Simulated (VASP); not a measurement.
# Lattice vibrations of NbC (Niobocarbide), part 2 of 3

How does the lattice of NbC (Niobocarbide) vibrate? The start is a cell from a database of measured crystal structures.

VASP 6.6.1; LDA; plane waves and PAW (Nb_pv, C).

So far. Step 2 (Relax the host): The run ended after 3 ionic steps, 0.003 eV below its first step, once forces and stress met EDIFFG = -0.02. Step 3 (Tight relaxation): The run ended after 3 ionic steps, 0.000 eV below its first step, once forces and stress met EDIFFG = -0.002.

### Step 4. Force constants in the supercell

System of this step: NbC (Niobocarbide). The cell holds 54 atoms: 27 Nb and 27 C. Cell: a = 9.445 Å, b = 9.445 Å, c = 9.445 Å, α = 60.0°, β = 60.0°, γ = 60.0°. It derives from NbC (Niobocarbide).

Each independent atom is moved by 0.015 Å both ways; the forces give the force constants out to half the supercell.

Contents of INCAR:

```
SYSTEM = NbC
PREC = Accurate
ENCUT = 480
EDIFF = 1E-07
NELM = 120
ISMEAR = 1
SIGMA = 0.2
LREAL = Auto
ALGO = Fast
GGA = CA
LWAVE = .FALSE.
LCHARG = .FALSE.
KPAR = 4
IBRION = 6
NSW = 1
NFREE = 2
POTIM = 0.015
ISIF = 0
ADDGRID = .TRUE.
```

Contents of POSCAR:

```
NbC
1.0
    0.0000000000      6.6784517829      6.6784517829
    6.6784517829      0.0000000000      6.6784517829
    6.6784517829      6.6784517829      0.0000000000
Nb C
27 27
Direct
    0.0000000000      0.0000000000      0.0000000000
    0.0000000000      0.0000000000      0.3333333333
    0.0000000000      0.0000000000      0.6666666667
    0.0000000000      0.3333333333      0.0000000000
    0.0000000000      0.3333333333      0.3333333333
    0.0000000000      0.3333333333      0.6666666667
    0.0000000000      0.6666666667      0.0000000000
    0.0000000000      0.6666666667      0.3333333333
    0.0000000000      0.6666666667      0.6666666667
    0.3333333333      0.0000000000      0.0000000000
    0.3333333333      0.0000000000      0.3333333333
    0.3333333333      0.0000000000      0.6666666667
    0.3333333333      0.3333333333      0.0000000000
    0.3333333333      0.3333333333      0.3333333333
    0.3333333333      0.3333333333      0.6666666667
    0.3333333333      0.6666666667      0.0000000000
    0.3333333333      0.6666666667      0.3333333333
    0.3333333333      0.6666666667      0.6666666667
    0.6666666667      0.0000000000      0.0000000000
    0.6666666667      0.0000000000      0.3333333333
    0.6666666667      0.0000000000      0.6666666667
    0.6666666667      0.3333333333      0.0000000000
    0.6666666667      0.3333333333      0.3333333333
    0.6666666667      0.3333333333      0.6666666667
    0.6666666667      0.6666666667      0.0000000000
    0.6666666667      0.6666666667      0.3333333333
    0.6666666667      0.6666666667      0.6666666667
    0.1666666667      0.1666666667      0.1666666667
    0.1666666667      0.1666666667      0.5000000000
    0.1666666667      0.1666666667      0.8333333333
    0.1666666667      0.5000000000      0.1666666667
    0.1666666667      0.5000000000      0.5000000000
    0.1666666667      0.5000000000      0.8333333333
    0.1666666667      0.8333333333      0.1666666667
    0.1666666667      0.8333333333      0.5000000000
    0.1666666667      0.8333333333      0.8333333333
    0.5000000000      0.1666666667      0.1666666667
    0.5000000000      0.1666666667      0.5000000000
    0.5000000000      0.1666666667      0.8333333333
    0.5000000000      0.5000000000      0.1666666667
    0.5000000000      0.5000000000      0.5000000000
    0.5000000000      0.5000000000      0.8333333333
    0.5000000000      0.8333333333      0.1666666667
    0.5000000000      0.8333333333      0.5000000000
    0.5000000000      0.8333333333      0.8333333333
    0.8333333333      0.1666666667      0.1666666667
    0.8333333333      0.1666666667      0.5000000000
    0.8333333333      0.1666666667      0.8333333333
    0.8333333333      0.5000000000      0.1666666667
    0.8333333333      0.5000000000      0.5000000000
    0.8333333333      0.5000000000      0.8333333333
    0.8333333333      0.8333333333      0.1666666667
    0.8333333333      0.8333333333      0.5000000000
    0.8333333333      0.8333333333      0.8333333333
```

Contents of KPOINTS:

```
Automatic mesh
0
Gamma
4 4 4
0 0 0
```

PAW data sets: Nb_pv and C (LDA family, release 64).

Command:

```console
$ mpirun -np 4 vasp_std
```

The program printed:

```text
[banner, memory and clock lines left out]
running    4 mpi-ranks, on    1 nodes
 distrk:  each k-point on    1 cores,    4 groups
 distr:  one band on    1 cores,    1 groups

 POSCAR found type information on POSCAR NbC
 POSCAR found :  2 types and      54 ions
 LDA part: xc-table for (Slater(with rela. corr.)+CA(PZ))
 , standard interpolation
 POSCAR, INCAR and KPOINTS ok, starting setup
 FFT: planning ... GRIDC
 FFT: planning ... GRID_SOFT
 FFT: planning ... GRID
 WAVECAR not read
 entering main loop
       N       E                     dE             d eps       ncg     rms          rms(c)
DAV:   1     0.550301698706E+04    0.55030E+04   -0.17966E+05  3952   0.171E+03
DAV:   2     0.743190932811E+02   -0.54287E+04   -0.53067E+04  3888   0.732E+02
DAV:   3    -0.643990246685E+03   -0.71831E+03   -0.68450E+03  5519   0.186E+02
DAV:   4    -0.704544199622E+03   -0.60554E+02   -0.59045E+02  5344   0.561E+01
DAV:   5    -0.706616808470E+03   -0.20726E+01   -0.20358E+01  5360   0.102E+01    0.170E+02
RMM:   6    -0.599308142190E+03    0.10731E+03   -0.54871E+02  5073   0.419E+01    0.325E+01
RMM:   7    -0.603772364875E+03   -0.44642E+01   -0.78468E+01  5139   0.163E+01    0.370E+01
RMM:   8    -0.607966720648E+03   -0.41944E+01   -0.27330E+01  5164   0.690E+00    0.465E+01
RMM:   9    -0.606409907971E+03    0.15568E+01   -0.77218E+00  5149   0.455E+00    0.939E+00
RMM:  10    -0.604380484969E+03    0.20294E+01   -0.21460E+00  4406   0.335E+00    0.111E+01
RMM:  11    -0.604161838437E+03    0.21865E+00   -0.90569E-01  4551   0.138E+00    0.815E+00
RMM:  12    -0.603956018061E+03    0.20582E+00   -0.40926E-01  4916   0.983E-01    0.786E+00
RMM:  13    -0.603441041345E+03    0.51498E+00   -0.10490E+00  5532   0.186E+00    0.539E+00
RMM:  14    -0.603337174982E+03    0.10387E+00   -0.54835E-01  5092   0.106E+00    0.275E+00
RMM:  15    -0.603343189549E+03   -0.60146E-02   -0.40833E-02  4691   0.321E-01    0.236E+00
RMM:  16    -0.603320957368E+03    0.22232E-01   -0.77525E-02  4978   0.388E-01    0.175E+00
RMM:  17    -0.603315536360E+03    0.54210E-02   -0.42279E-02  4861   0.270E-01    0.626E-01
RMM:  18    -0.603315069497E+03    0.46686E-03   -0.12066E-02  5248   0.147E-01    0.273E-01
RMM:  19    -0.603315331686E+03   -0.26219E-03   -0.47971E-03  5269   0.823E-02    0.188E-01
RMM:  20    -0.603315461666E+03   -0.12998E-03   -0.12240E-03  5129   0.375E-02    0.542E-02
RMM:  21    -0.603315525722E+03   -0.64056E-04   -0.65361E-04  5286   0.213E-02    0.472E-02
RMM:  22    -0.603315551829E+03   -0.26107E-04   -0.26391E-04  4727   0.139E-02    0.191E-02
RMM:  23    -0.603315566076E+03   -0.14247E-04   -0.13632E-04  4779   0.779E-03    0.110E-02
RMM:  24    -0.603315572686E+03   -0.66103E-05   -0.73265E-05  4245   0.497E-03    0.260E-03
RMM:  25    -0.603315576788E+03   -0.41019E-05   -0.42084E-05  3631   0.297E-03    0.204E-03
RMM:  26    -0.603315579124E+03   -0.23359E-05   -0.23496E-05  2926   0.191E-03    0.238E-03
RMM:  27    -0.603315580372E+03   -0.12480E-05   -0.12473E-05  2717   0.132E-03    0.140E-03
RMM:  28    -0.603315580998E+03   -0.62599E-06   -0.62650E-06  2521   0.101E-03    0.864E-04
RMM:  29    -0.603315581275E+03   -0.27724E-06   -0.28201E-06  2069   0.824E-04    0.293E-04
RMM:  30    -0.603315581291E+03   -0.16385E-07   -0.21136E-07  1782   0.535E-04
   1 F= -.60331558E+03 E0= -.60326951E+03  d E =-.138200E+00
 Found     2 degrees of freedom:
 Finite differences POTIM= 0.01500 DOF=   2
 bond charge predicted
       N       E                     dE             d eps       ncg     rms          rms(c)
DAV:   1    -0.603301449093E+03    0.14132E-01   -0.77259E-01  7174   0.279E+00    0.340E-01
RMM:   2    -0.603310323926E+03   -0.88748E-02   -0.10711E-01  7557   0.960E-01    0.202E-01
RMM:   3    -0.603313512271E+03   -0.31883E-02   -0.28831E-02  8372   0.471E-01    0.982E-02
RMM:   4    -0.603314186851E+03   -0.67458E-03   -0.69413E-03  9494   0.174E-01    0.110E-01
RMM:   5    -0.603314106720E+03    0.80131E-04   -0.76885E-04  7961   0.689E-02    0.723E-02
RMM:   6    -0.603314123460E+03   -0.16740E-04   -0.45680E-04  7535   0.458E-02    0.358E-02
RMM:   7    -0.603314121527E+03    0.19326E-05   -0.19732E-04  7434   0.489E-02    0.156E-02
RMM:   8    -0.603314125280E+03   -0.37530E-05   -0.74024E-05  8914   0.148E-02    0.948E-03
RMM:   9    -0.603314128061E+03   -0.27807E-05   -0.29681E-05  8496   0.570E-03    0.687E-03
RMM:  10    -0.603314129076E+03   -0.10152E-05   -0.11170E-05  7511   0.419E-03    0.221E-03
RMM:  11    -0.603314129742E+03   -0.66563E-06   -0.77090E-06  5905   0.290E-03    0.140E-03
RMM:  12    -0.603314130058E+03   -0.31613E-06   -0.33347E-06  4680   0.160E-03    0.982E-04
RMM:  13    -0.603314130271E+03   -0.21278E-06   -0.21589E-06  4342   0.135E-03    0.571E-04
RMM:  14    -0.603314130370E+03   -0.99397E-07   -0.10574E-06  4127   0.960E-04    0.477E-04
RMM:  15    -0.603314130433E+03   -0.62930E-07   -0.71248E-07  3957   0.696E-04
   2 F= -.60331413E+03 E0= -.60326814E+03  d E =-.137956E+00
[...]
WARNING in EDDRMM: call to ZHEGV failed, returncode =   8  4    198
[...]
3 F= -.60331413E+03 E0= -.60326814E+03  d E =-.137956E+00
[...]
4 F= -.60331393E+03 E0= -.60326791E+03  d E =-.138071E+00
 Finite differences progress:
  Degree of freedom:   2/  2
  Displacement:        1/  2
  Total:               3/  4
 bond charge predicted
       N       E                     dE             d eps       ncg     rms          rms(c)
DAV:   1    -0.603312744818E+03    0.11856E-02   -0.17873E+00  6562   0.227E+00    0.193E-01
RMM:   2    -0.603313203488E+03   -0.45867E-03   -0.23254E-02  6522   0.514E-01    0.510E-01
RMM:   3    -0.603314040047E+03   -0.83656E-03   -0.95292E-03  7451   0.175E-01    0.361E-01
RMM:   4    -0.603313957138E+03    0.82910E-04   -0.28986E-03  7967   0.902E-02    0.288E-01
RMM:   5    -0.603313924365E+03    0.32773E-04   -0.81804E-04  8140   0.437E-02    0.212E-01
RMM:   6    -0.603313938604E+03   -0.14239E-04   -0.33201E-04  8718   0.245E-02    0.165E-01
RMM:   7    -0.603313941253E+03   -0.26487E-05   -0.98960E-05  9121   0.126E-02    0.136E-01
RMM:   8    -0.603313941436E+03   -0.18341E-06   -0.53718E-05  8509   0.684E-03    0.104E-01
RMM:   9    -0.603313937314E+03    0.41221E-05   -0.22152E-05  7892   0.598E-03    0.568E-02
RMM:  10    -0.603313937392E+03   -0.77416E-07   -0.16106E-05  7664   0.390E-03    0.478E-02
RMM:  11    -0.603313936556E+03    0.83577E-06   -0.63156E-06  7574   0.332E-03    0.247E-02
RMM:  12    -0.603313936490E+03    0.65978E-07   -0.52765E-06  7356   0.276E-03    0.453E-03
RMM:  13    -0.603313936673E+03   -0.18270E-06   -0.18871E-06  5185   0.156E-03    0.304E-03
RMM:  14    -0.603313936771E+03   -0.98808E-07   -0.10560E-06  4200   0.112E-03    0.301E-03
RMM:  15    -0.603313936816E+03   -0.44936E-07   -0.52850E-07  4114   0.698E-04
   5 F= -.60331394E+03 E0= -.60326791E+03  d E =-.138071E+00
 Finite differences progress:
  Degree of freedom:   2/  2
  Displacement:        2/  2
  Total:               4/  4
```

It took 1.7 h on 4 MPI ranks of Intel Xeon Platinum 8488C (Sapphire Rapids), shared host; peak memory 9 GiB; 6.6 h of CPU time.

(Continued in part 3 of 3.)

[Lines on the potential files, build, host, timing and source positions are cut from VASP's logs without a mark.]

[Logs are printed without paths, hosts, clocks, repeated set-up lines and the standing remarks that a program may print on its own settings, such as how far it seeks lower states.]

[Hosts, paths, dates, database ids (printed as entryN), source tags and the programs' standing remarks are cut or masked in the printed files.]

[Runs that stopped without an error message from VASP are left out.]
